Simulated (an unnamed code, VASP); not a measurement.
**Si24HO48 (start site: H_i (8-fold void)) in two plane-wave programs**

Aim: how closely do two programs agree when they are given the same cell, functional and k mesh? Of the first pair: The structure shown is the start of the unnamed-code relaxation below; VASP solves that cell, so the two are compared at the walk's first step.

Main program and level: unnamed code; plane waves, with VASP 6.6.1 beside it; HSE06.

### 1. Starting point

The cell holds 73 atoms: 24 Si, 48 O and 1 H. Cell: a = 9.896 Å, b = 9.896 Å, c = 10.882 Å, α = 90.0°, β = 90.0°, γ = 120.0°. It derives from SiO2 (SiO2 (P3_221)). Nearest the centre at fractional (1.000, 0.174, 0.417): H73 at 0.01 Å, O62 at 2.34 Å, O28 at 2.34 Å, O25 at 2.36 Å, O59 at 2.37 Å, O54 at 2.42 Å, O33 at 2.43 Å, Si15 at 2.47 Å.

As a file:

```xyz
73
Lattice="9.8965 0.0000 0.0000 -4.9482 8.5706 0.0000 0.0000 0.0000 10.8825" Properties=species:S:1:pos:R:3 pbc="T T T"
Si    8.7299    2.0153    1.7913
Si    1.3217    2.2657    0.0175
Si   -2.5852    8.5585    3.6393
Si   -1.1604    2.0192    7.2902
Si    1.3014    2.2795    5.4466
Si    2.3143    0.0069    9.0629
Si   -3.6314    6.3095    1.8244
Si   -1.1620    6.5668   10.8809
Si   -0.1624    4.2950    3.6094
Si    6.2502    6.3014    7.2571
Si   -1.1580    6.5392    5.4550
Si   -0.1359    4.2752    9.1021
Si    3.8099    1.9926    1.8140
Si    6.2644    2.2565   10.8609
Si    7.2750    0.0134    3.6347
Si    3.7626    2.0385    7.2618
Si    6.2602    2.2897    5.4713
Si    2.3289    8.5591    9.0637
Si    1.3034    6.3320    1.8187
Si    3.7880    6.5714    0.0184
Si    4.8162    4.2737    3.6258
Si    1.3200    6.2677    7.2666
Si    3.7800    6.5202    5.4419
Si    4.7945    4.2906    9.0822
O    -1.1200    3.1850    2.9176
O     0.7741    3.6523    4.7685
O     0.3138    1.7581    1.1859
O     1.4404    1.1422    4.2969
O     2.7916    2.4987    0.6559
O     3.2934    0.5985    2.4576
O    -1.0804    3.1131    8.4848
O     0.8094    3.6706   10.2753
O     0.3093    1.7919    6.6415
O     1.3739    1.1494    9.7223
O     2.7569    2.5657    6.1028
O     3.2398    0.6389    7.8894
O    -3.5509    7.4217    3.0049
O    -1.6453    7.9396    4.8063
O    -2.1695    6.0691    1.1701
O    -1.1138    5.4184    4.2824
O     0.3027    6.8251    0.6391
O     0.7875    4.9395    2.4642
O    -3.5841    7.4331    8.4200
O    -1.6838    7.9503   10.2203
O    -2.1760    6.0558    6.6233
O    -1.0853    5.4289    9.7259
O     0.3109    6.7638    6.0974
O     0.7967    4.8801    7.9187
O     3.8885    3.1113    2.9861
O     5.7649    3.6764    4.7988
O     5.2714    1.7502    1.1593
O     6.3505    1.1583    4.3109
O     7.7413    2.4949    0.5987
O     8.1926    0.6279    2.4389
O     3.8397    3.1485    8.4442
O     5.7429    3.6564   10.2365
O     5.2248    1.7873    6.6138
O     6.3171    1.1355    9.6874
O     7.6986    2.5651    6.1657
O     8.2189    0.6074    7.8938
O     1.3532    7.4634    2.9806
O     3.2422    7.8970    4.7855
O     2.7753    6.0830    1.1887
O     3.8491    5.3982    4.2734
O     5.2518    6.8251    0.6649
O     5.7425    4.9120    2.4556
O     1.3946    7.3995    8.4275
O     3.2701    7.9578   10.2416
O     2.7839    6.0161    6.6205
O     3.8589    5.4356    9.7428
O     5.2451    6.7912    6.0793
O     5.7267    4.9136    7.9083
H    -0.8585    1.4906    4.5399
```

### 2. The unnamed code: relaxation, HSE06

The unnamed code runs on its PAW soft_1 files.

The two programs are compared at the cell with which this relaxation starts, whose forces are those of its first step.

input.yaml

```yaml
crystal:
  checkpoint: "../q0_M1.relax.run"
  host: checkpoint
basis:
  ecutwfc: 420
  xc_grid: 2
hamiltonian:
  xc: hse06
  pseudopotentials: { kind: paw, paw: { folder: soft_1 } }
kpoints:
  mp_grid: { grid: [1, 1, 1] }
magnetization:
  spin_polarized: true
  initial_magnetization: 1
  spin_locking: { lock_magnetization: hard }
scf:
  occupations: { method: fixed }
  max_iter: 60
output:
  forces: true
  charged_corrections:
    epsilon: [2.49, 2.49, 2.52]
    static_epsilon: [4.63, 4.63, 4.85]
    defect_position: [1.0, 0.17373, 0.416667]
relax:
  f_tol: 0.03
  max_steps: 40
  escape_saddle: false
checkpoint:
  read: "../q0_M1.relax.run"
  write: "../q0_M1.hrelax.run"
  compress: false
  write_wavefunctions: true
  write_every: 100000
```

Started as:

```bash
> dft run input.yaml --threads 8 --pin off --max-ram 18841MiB --backend cpu --events-out ev --progress --plain --runs-dir out
```

Numbers of over 12 decimals in the logs are rounded to 6 here.

The program printed:

```text
Warning: checkpoint.read: hamiltonian.xc differs: saved pbesol, current hse06; the SCF iterates under this deck's functional from the saved state
crystal.checkpoint: the structure is that of <dir>, a `relax` run, at its step 8: its result, under pbesol at a charge of 0 e; 73 atoms read, 0 with a starting moment; this deck's functional is hse06; crystal.structure_sha256 for this input is
exact exchange: scf.exx.singularity resolves to wigner_seitz, which cuts the screened interaction at the faces of the exchange supercell's Wigner-Seitz cell, so that each pair interacts once, at the shortest of its separations (the periodic images that this leaves out come, for a point-like exchange hole, to about 0.009 eV on a filled level). The cut falls within the interaction's reach, and what an exchange supercel [...]
Engine: dft, aarch64-unknown-linux-gnu
Pseudopotentials: kind: paw
Pseudopotential: Si, paw, valence charge 4, recommended cutoff 420 eV (normal), soft_1/Si.paw
Pseudopotential: O, paw, valence charge 6, recommended cutoff 420 eV (normal), soft_1/O.paw
Pseudopotential: H, paw, valence charge 1, recommended cutoff 420 eV (normal), soft_1/H.paw
Functional definition: HSE06
  parameter a = 0.25
  parameter omega = 0.11/bohr
  exchange = pbe_x - a*pbe_x_sr(omega) + a*exact_x_sr(omega)
  correlation = pbe_c
davidson cushion auto → on  (no smearing: the cushion is to keep the highest requested band from converging to the state above it; pin scf.eigensolver.cushion to override)
Crystal: 73 atoms, lattice volume = 923.038 Å³
Basis set: ecut = 420 eV, 18049 PW (Γ), exchange–correlation on 144×144×150 points (8 copies of the dense FFT grid, shifted against one another)
Bands: 266, of which v1, the nominal top of the filled ones, is band 193 counted from 1 (192 counted from 0)
Symmetry: 1 space group operations
Space group: P1 (ITA 1), of the structure as read, at distance tolerance 9.7e-5 Å
Magnetic group: BNS 1.1 (UNI 1), of the structure as read, at distance tolerance 9.7e-5 Å
k-points: 1
Non-local potential: Si, projectors of the file, l = 0: 2, l = 1: 2, l = 2: 1
Non-local potential: O, projectors of the file, l = 0: 2, l = 1: 2, l = 2: 1
Non-local potential: H, projectors of the file, l = 0: 2, l = 1: 1
PAW form: soft (Blöchl's): semilocal exchange-correlation on the pseudo side does not see the compensation charge
PAW frozen core: Si, regenerated for the run's functional, and the local potential with it (the file was generated under x = pbe(κ = 0.804, μ = 0.219515), c = pbe(β = 0.066725))
PAW frozen core: O, regenerated for the run's functional, and the local potential with it (the file was generated under x = pbe(κ = 0.804, μ = 0.219515), c = pbe(β = 0.066725))
PAW one-centre angular grid: Si, 110 points (default); XC on 64 Gauss nodes
PAW one-centre angular grid: O, 110 points (default); XC on 96 Gauss nodes
PAW one-centre angular grid: H, 110 points (default); XC on 64 Gauss nodes
Initial density: read from a saved state, or passed on in memory by an earlier SCF of this step, an earlier step, the calling program or the single point that the run made first
Starting moments: Σ|m| = 1 μB on 73 of 73 sites; this step starts from the density that it was given
Initial wavefunctions: pseudopotential atomic-orbital guess
Functional: x = pbe(κ = 0.804, μ = 0.219515), c = pbe(β = 0.066725), warm-up for x = pbe(κ = 0.804, μ = 0.219515) + 0.25 (exact − pbe) at short range (hse, ω = 0.207870 Å⁻¹), c = pbe(β = 0.066725); HSE06 as pw.x's `hse` composes it (authors' and Libxc's form: `xc: wpbeh`)
iter 1 solved again at ethr=2.51e-4 eV; its pass at ethr=1.00e-1 eV (dr2=9.67e-1 eV) is discarded
SCF iter   1: F=—  HF=-42591.326286 eV  |F-HF|=—  |Δ(HF+E_count)|=         —  Δρ=5.98e-3 (↑5.98e-3 ↓5.96e-3)  dr2=9.73e-1  dr2_m=7.98e-4  M=1.000 μB ∫|m|=1.048 μB  β_m=0.30  ethr=2.51e-4  ⟨swp⟩=7.0  Hψ=4033  notcnv=0
[...]
k-point 0 ↓: bands = [... 189 lower, 0.9862, 0.9944, 0.9967, 7.8598, 9.1185, 10.7573, 10.8875, 11.0927, ... 44 higher]
  guard bands above this table: 25 of the run's 266 bands. The solve was not asked for them (output.publish_guard_bands: true or output.eigenvalues: true publishes all)
--- Relaxed structure (8 steps of the walk, 7 accepted, 0 SCFs on fresh bases) ---
  F+E_penalty+E_count = -42599.39788698 eV   max|allowed force component| = 3.536e-3 eV/Å
  atoms:
    - { symbol: Si, position: [-0.00149715, 0.235541, 0.164754] }
    - { symbol: Si, position: [0.263283, 0.262805, 0.00182075] }
    - { symbol: Si, position: [0.240009, -0.00119555, 0.334655] }
    - { symbol: O, position: [0.075826, 0.371882, 0.266717] }
    - { symbol: O, position: [0.291577, 0.422366, 0.435485] }
    - { symbol: O, position: [0.129763, 0.204162, 0.106188] }
    - { symbol: O, position: [0.214672, 0.130793, 0.398698] }
    - { symbol: O, position: [0.423227, 0.290892, 0.063245] }
    - { symbol: O, position: [0.370474, 0.073488, 0.228190] }
    - { symbol: Si, position: [0.00184283, 0.237212, 0.669710] }
    - { symbol: Si, position: [0.265735, 0.265466, 0.501120] }
    - { symbol: Si, position: [0.236040, 0.00167167, 0.832396] }
    - { symbol: O, position: [0.076206, 0.367094, 0.776384] }
    - { symbol: O, position: [0.293111, 0.424679, 0.942734] }
    - { symbol: O, position: [0.135622, 0.211417, 0.608357] }
    - { symbol: O, position: [0.207261, 0.132414, 0.895274] }
    - { symbol: O, position: [0.427421, 0.299694, 0.563465] }
    - { symbol: O, position: [0.368503, 0.078830, 0.727632] }
    - { symbol: Si, position: [0.000982968, 0.738339, 0.168109] }
    - { symbol: Si, position: [0.263327, 0.764970, -0.000418263] }
    - { symbol: Si, position: [0.235200, 0.499845, 0.331728] }
    - { symbol: O, position: [0.077814, 0.869552, 0.273992] }
    - { symbol: O, position: [0.296449, 0.921852, 0.438469] }
    - { symbol: O, position: [0.131822, 0.709857, 0.105125] }
    - { symbol: O, position: [0.203999, 0.628047, 0.396183] }
    - { symbol: O, position: [0.424123, 0.794538, 0.060346] }
    - { symbol: O, position: [0.368919, 0.578735, 0.228197] }
    - { symbol: Si, position: [-0.000631512, 0.737542, 0.666353] }
    - { symbol: Si, position: [0.262825, 0.760743, 0.501006] }
    - { symbol: Si, position: [0.236685, 0.499421, 0.836734] }
    - { symbol: O, position: [0.075715, 0.871488, 0.770163] }
    - { symbol: O, position: [0.292049, 0.924321, 0.936536] }
    - { symbol: O, position: [0.130420, 0.707592, 0.605624] }
    - { symbol: O, position: [0.206550, 0.631036, 0.895941] }
    - { symbol: O, position: [0.421870, 0.787272, 0.562920] }
    - { symbol: O, position: [0.369137, 0.574072, 0.731681] }
    - { symbol: Si, position: [0.500904, 0.233951, 0.166342] }
    - { symbol: Si, position: [0.763655, 0.262899, -0.00227794] }
    - { symbol: Si, position: [0.734612, -9.713524646744983e-5, 0.333339] }
[...]
- { symbol: Si, position: [0.500892, 0.239923, 0.667868] }
    - { symbol: Si, position: [0.765145, 0.264816, 0.502731] }
    - { symbol: Si, position: [0.737071, -0.000314945, 0.832641] }
[...]
- { symbol: Si, position: [0.499456, 0.739205, 0.166586] }
    - { symbol: Si, position: [0.764310, 0.765798, 0.00206644] }
    - { symbol: Si, position: [0.737533, 0.498090, 0.333452] }
[...]
- { symbol: O, position: [0.924633, 0.795941, 0.064305] }
    - { symbol: O, position: [0.869936, 0.577329, 0.228831] }
    - { symbol: Si, position: [0.499440, 0.733210, 0.668114] }
    - { symbol: Si, position: [0.760335, 0.758966, 0.499803] }
    - { symbol: Si, position: [0.737030, 0.501815, 0.834873] }
    - { symbol: O, position: [0.577132, 0.867816, 0.771218] }
    - { symbol: O, position: [0.793098, 0.925323, 0.939190] }
    - { symbol: O, position: [0.629853, 0.703157, 0.606255] }
    - { symbol: O, position: [0.708309, 0.632441, 0.897924] }
    - { symbol: O, position: [0.922529, 0.791924, 0.560478] }
    - { symbol: O, position: [0.868536, 0.578213, 0.729332] }
    - { symbol: H, position: [0.000162511, 0.169410, 0.417234] }
```

Wall time 11 min (8 threads of Arm Neoverse V2, shared host); peak memory 2.6 GiB.

### 3. VASP: single point, HSE06, start cell, pair 1

The same cell, functional and mesh now go to VASP, with its own data sets.

Lines of VASP's logs that name or quote its potential files are left out.

The run reads the wave functions of an earlier VASP run, which isn't shown here.

INCAR

```
SYSTEM = Si24HO48
PREC = Accurate
ENCUT = 520
EDIFF = 1E-06
NELM = 100
ISMEAR = 0
SIGMA = 0.01
LREAL = Auto
ALGO = Normal
LHFCALC = .TRUE.
AEXX = 0.25
GGA = PE
HFSCREEN = 0.208
LASPH = .TRUE.
NBANDS = 243
ISPIN = 2
MAGMOM = -0 -0 0 -0 -0 -0 -0 0 -0 -0 0 0 0 0 -0 0 -0 -0 0 -0 0 0 0 0 0.02 0.01 -0 0.02 0 0 0 0 0.02 0 0 0 -0 0 0 -0 0 0 0 0 0 0 0 0 0 -0 0 0.01 0 0.02 0 0 0 0 0.02 -0 0 0.02 0 0 0 0 0 0 0 0 -0 0 0.74
PRECFOCK = Fast
LORBIT = 11
LWAVE = .FALSE.
LCHARG = .FALSE.
ISIF = 2
NUPDOWN = 1
```

POSCAR

```
Si24HO48
1.0
    9.8964740142      0.0000000000      0.0000000000
   -4.9482370071      8.5705979042      0.0000000000
    0.0000000000      0.0000000000     10.8824821690
Si O H
24 48 1
Direct
    0.9996907446      0.2351418212      0.1646027967
    0.2657310033      0.2643579859      0.0016064350
    0.2380692426      0.9985912301      0.3344201207
    0.0005413763      0.2356000156      0.6699047962
    0.2644909637      0.2659704755      0.5004913323
    0.2342519061      0.0008030945      0.8328000781
    0.0011479178      0.7361816609      0.1676430957
    0.2656807183      0.7662010368      0.9998552720
    0.2341565414      0.5011292150      0.3316716668
    0.9991703977      0.7352321355      0.6668599027
    0.2644822439      0.7629817748      0.5012686366
    0.2356769758      0.4988227248      0.8364007272
    0.5012207321      0.2324914810      0.1666908314
    0.7646311342      0.2632834984      0.9980192019
    0.7358861783      0.0015596345      0.3339941149
    0.4991145060      0.2378438497      0.6672962921
    0.7661473963      0.2671581406      0.5027575433
    0.7346609998      0.9986642706      0.8328681692
    0.5011097945      0.7388051651      0.1671231776
    0.7661243668      0.7667328550      0.0016871151
    0.7359869747      0.4986491080      0.3331809732
    0.4990286977      0.7312991544      0.6677375517
    0.7623330338      0.7607604595      0.5000583429
    0.7347821515      0.5006236494      0.8345720084
    0.0726411442      0.3716224977      0.2680973839
    0.2912939188      0.4261434314      0.4381812831
    0.1342777175      0.2051344632      0.1089765167
    0.2121861465      0.1332736657      0.3948410788
    0.4278518396      0.2915417370      0.0602694302
    0.3677022889      0.0698348011      0.2258289021
    0.0724469773      0.3632317179      0.7796772711
    0.2959285304      0.4282775882      0.9442067389
    0.1357855568      0.2090696612      0.6102929366
    0.2058883983      0.1341138638      0.8933931477
    0.4282592600      0.2993645284      0.5607920055
    0.3646403904      0.0745411239      0.7249675099
    0.0741760582      0.8659533539      0.2761253318
    0.2969343193      0.9263765596      0.4416570526
    0.1348470675      0.7081355429      0.1075228042
    0.2035549034      0.6322073513      0.3935148189
    0.4287626336      0.7963432746      0.0587243783
    0.3677383846      0.5763364534      0.2264383219
    0.0714790295      0.8672776489      0.7737183364
    0.2936698502      0.9276259473      0.9391491611
    0.1334136685      0.7065756751      0.6086217186
    0.2070552830      0.6334343369      0.8937220249
    0.4260084873      0.7891814638      0.5602971735
    0.3652037466      0.5693984311      0.7276546726
    0.5744280526      0.3630253145      0.2743972334
    0.7970048533      0.4289606211      0.4409673203
    0.6347638157      0.2042130572      0.1065302917
    0.7092689013      0.1351510143      0.3961319608
    0.9277724038      0.2910973106      0.0550177791
    0.8644619144      0.0732577828      0.2241127495
    0.5716731911      0.3673659685      0.7759457694
    0.7936127470      0.4266264782      0.9406372408
    0.6322181796      0.2085372596      0.6077429668
    0.7045603296      0.1324859727      0.8901792670
    0.9275578650      0.2992848374      0.5665734071
    0.8659263744      0.0708706682      0.7253683376
    0.5721480229      0.8708152084      0.2738899043
    0.7883183678      0.9214092282      0.4397402105
    0.6353115905      0.7097512995      0.1092333515
    0.7038575616      0.6298508062      0.3926883530
    0.9288502013      0.7963442080      0.0611017771
    0.8668171322      0.5731247755      0.2256498988
    0.5725945453      0.8633559855      0.7744143173
    0.7946735196      0.9284944982      0.9411075379
    0.6322775389      0.7019490434      0.6083656189
    0.7070312216      0.6342117622      0.8952760821
    0.9261927787      0.7923843909      0.5586324798
    0.8653151464      0.5733090100      0.7266958840
    0.0002091385      0.1739200715      0.4171744947
```

KPOINTS

```
Automatic mesh
0
Gamma
1 1 1
0 0 0
```

The projector-augmented-wave data sets are Si, O and H (PBE family, release 64).

Started as:

```bash
> export OMP_NUM_THREADS=3
> mpirun -np 1 vasp_gam
```

The program printed:

```text
[banner, memory and clock lines left out]
running    1 mpi-ranks, on    1 nodes
[...]
Offloading initialized ...    1 GPUs detected
[...]
LDA part: xc-table for (Slater+PW92), standard interpolation
 found WAVECAR, reading the header
 POSCAR, INCAR and KPOINTS ok, starting setup
[...]
reading WAVECAR
 the WAVECAR file was read successfully
 initial charge from wavefunction
 entering main loop
       N       E                     dE             d eps       ncg     rms          rms(c)
DAV:   1    -0.700823249479E+03   -0.70082E+03   -0.11569E+01  1096   0.869E+00    0.155E+01
DAV:   2    -0.700916756763E+03   -0.93507E-01   -0.46523E-01  1136   0.143E+00    0.113E+01
DAV:   3    -0.700880074240E+03    0.36683E-01   -0.40245E-02  1128   0.398E-01    0.680E+00
DAV:   4    -0.700872022629E+03    0.80516E-02   -0.13636E-02  1128   0.212E-01    0.388E+00
[...]
DAV:  11    -0.700868581023E+03   -0.13266E-05   -0.17633E-06   744   0.417E-03    0.738E-02
DAV:  12    -0.700868582366E+03   -0.13428E-05   -0.87074E-07   704   0.306E-03    0.414E-02
DAV:  13    -0.700868583299E+03   -0.93233E-06   -0.30916E-07   648   0.179E-03
   1 F= -.70086858E+03 E0= -.70086858E+03  d E =-.169524E-14  mag=     1.0000
```

From OUTCAR (step 3):

```text
  Total      -14.7449374    -14.6083224    -13.8223999     -0.4935313      0.1283373      0.4153072
  in kB      -25.5937510    -25.3566195    -23.9924424     -0.8566545      0.2227635      0.7208759
  external PRESSURE =     -24.9809377 kB  Pullay stress =       0.0000000 kB

 POSITION                                       TOTAL-FORCE (eV/Angst)
 -----------------------------------------------------------------------------------
      8.72988      2.01531      1.79129         0.001468     -0.001378     -0.041739
      1.32169      2.26571      0.01748         0.023967      0.028571      0.000602
     -2.58522      8.55852      3.63932        -0.030079      0.016255      0.011702
     -1.16045      2.01923      7.29023        -0.000464     -0.005613      0.047078
      1.30144      2.27953      5.44659         0.136222      0.052305      0.032632
      2.31429      0.00688      9.06293        -0.033941     -0.005961      0.000011
[...]
-1.11384      5.41840      4.28242         0.239196      0.010565      0.138358
      0.30274      6.82514      0.63907        -0.110069     -0.209469      0.142189
      0.78746      4.93955      2.46421        -0.125207      0.187769      0.137810
     -3.58410      7.43309      8.41998         0.233439      0.001196     -0.140399
     -1.68382      7.95031     10.22027        -0.131984     -0.194822     -0.135066
     -2.17598      6.05578      6.62332        -0.109280      0.201465     -0.146132
     -1.08527      5.42891      9.72591         0.231660      0.012669      0.148155
[...]
-----------------------------------------------------------------------------------
    total drift:                                0.011013      0.012281      0.022361

  FREE ENERGIE OF THE ION-ELECTRON SYSTEM (eV)
  ---------------------------------------------------
  free  energy   TOTEN  =      -700.8685832986 eV

  energy  without entropy=     -700.8685832986  energy(sigma->0) =     -700.86858330

 magnetization (x)
# of ion       s       p       d       tot
------------------------------------------
    1       -0.000  -0.000   0.000  -0.001
    2       -0.000  -0.000   0.000  -0.000
    3        0.000   0.001   0.000   0.001
    4       -0.000  -0.000   0.000  -0.001
    5       -0.001  -0.002   0.000  -0.002
    6        0.000  -0.000   0.000   0.000
    7       -0.000  -0.000   0.000  -0.000
    8        0.000  -0.000   0.000   0.000
    9       -0.000  -0.000   0.000  -0.000
   10       -0.000  -0.000   0.000  -0.000
   11        0.000   0.000   0.000   0.000
   12        0.000   0.000   0.000   0.000
   13        0.000   0.000   0.000   0.000
[...]
--------------------------------------------------
tot          0.397   0.128   0.000   0.525

[... 3 further parts left out ...]
[key lines of the parts left out:]
E-fermi :  -0.3444
```

The run ends at a pressure of -2.50 GPa, with forces up to 0.30 eV/Å.

(Continued in part 2 of 2.)

[Lines on the potential files, build, host, timing and source positions are cut from VASP's logs without a mark.]

[Logs are printed without paths, hosts, clocks, repeated set-up lines and the standing remarks that a program may print on its own settings, such as how far it seeks lower states.]

[Hosts, paths, dates, database ids (printed as entryN), source tags and the programs' standing remarks are cut or masked in the printed files.]

[VASP runs that did not converge can be left out without a line of their own.]
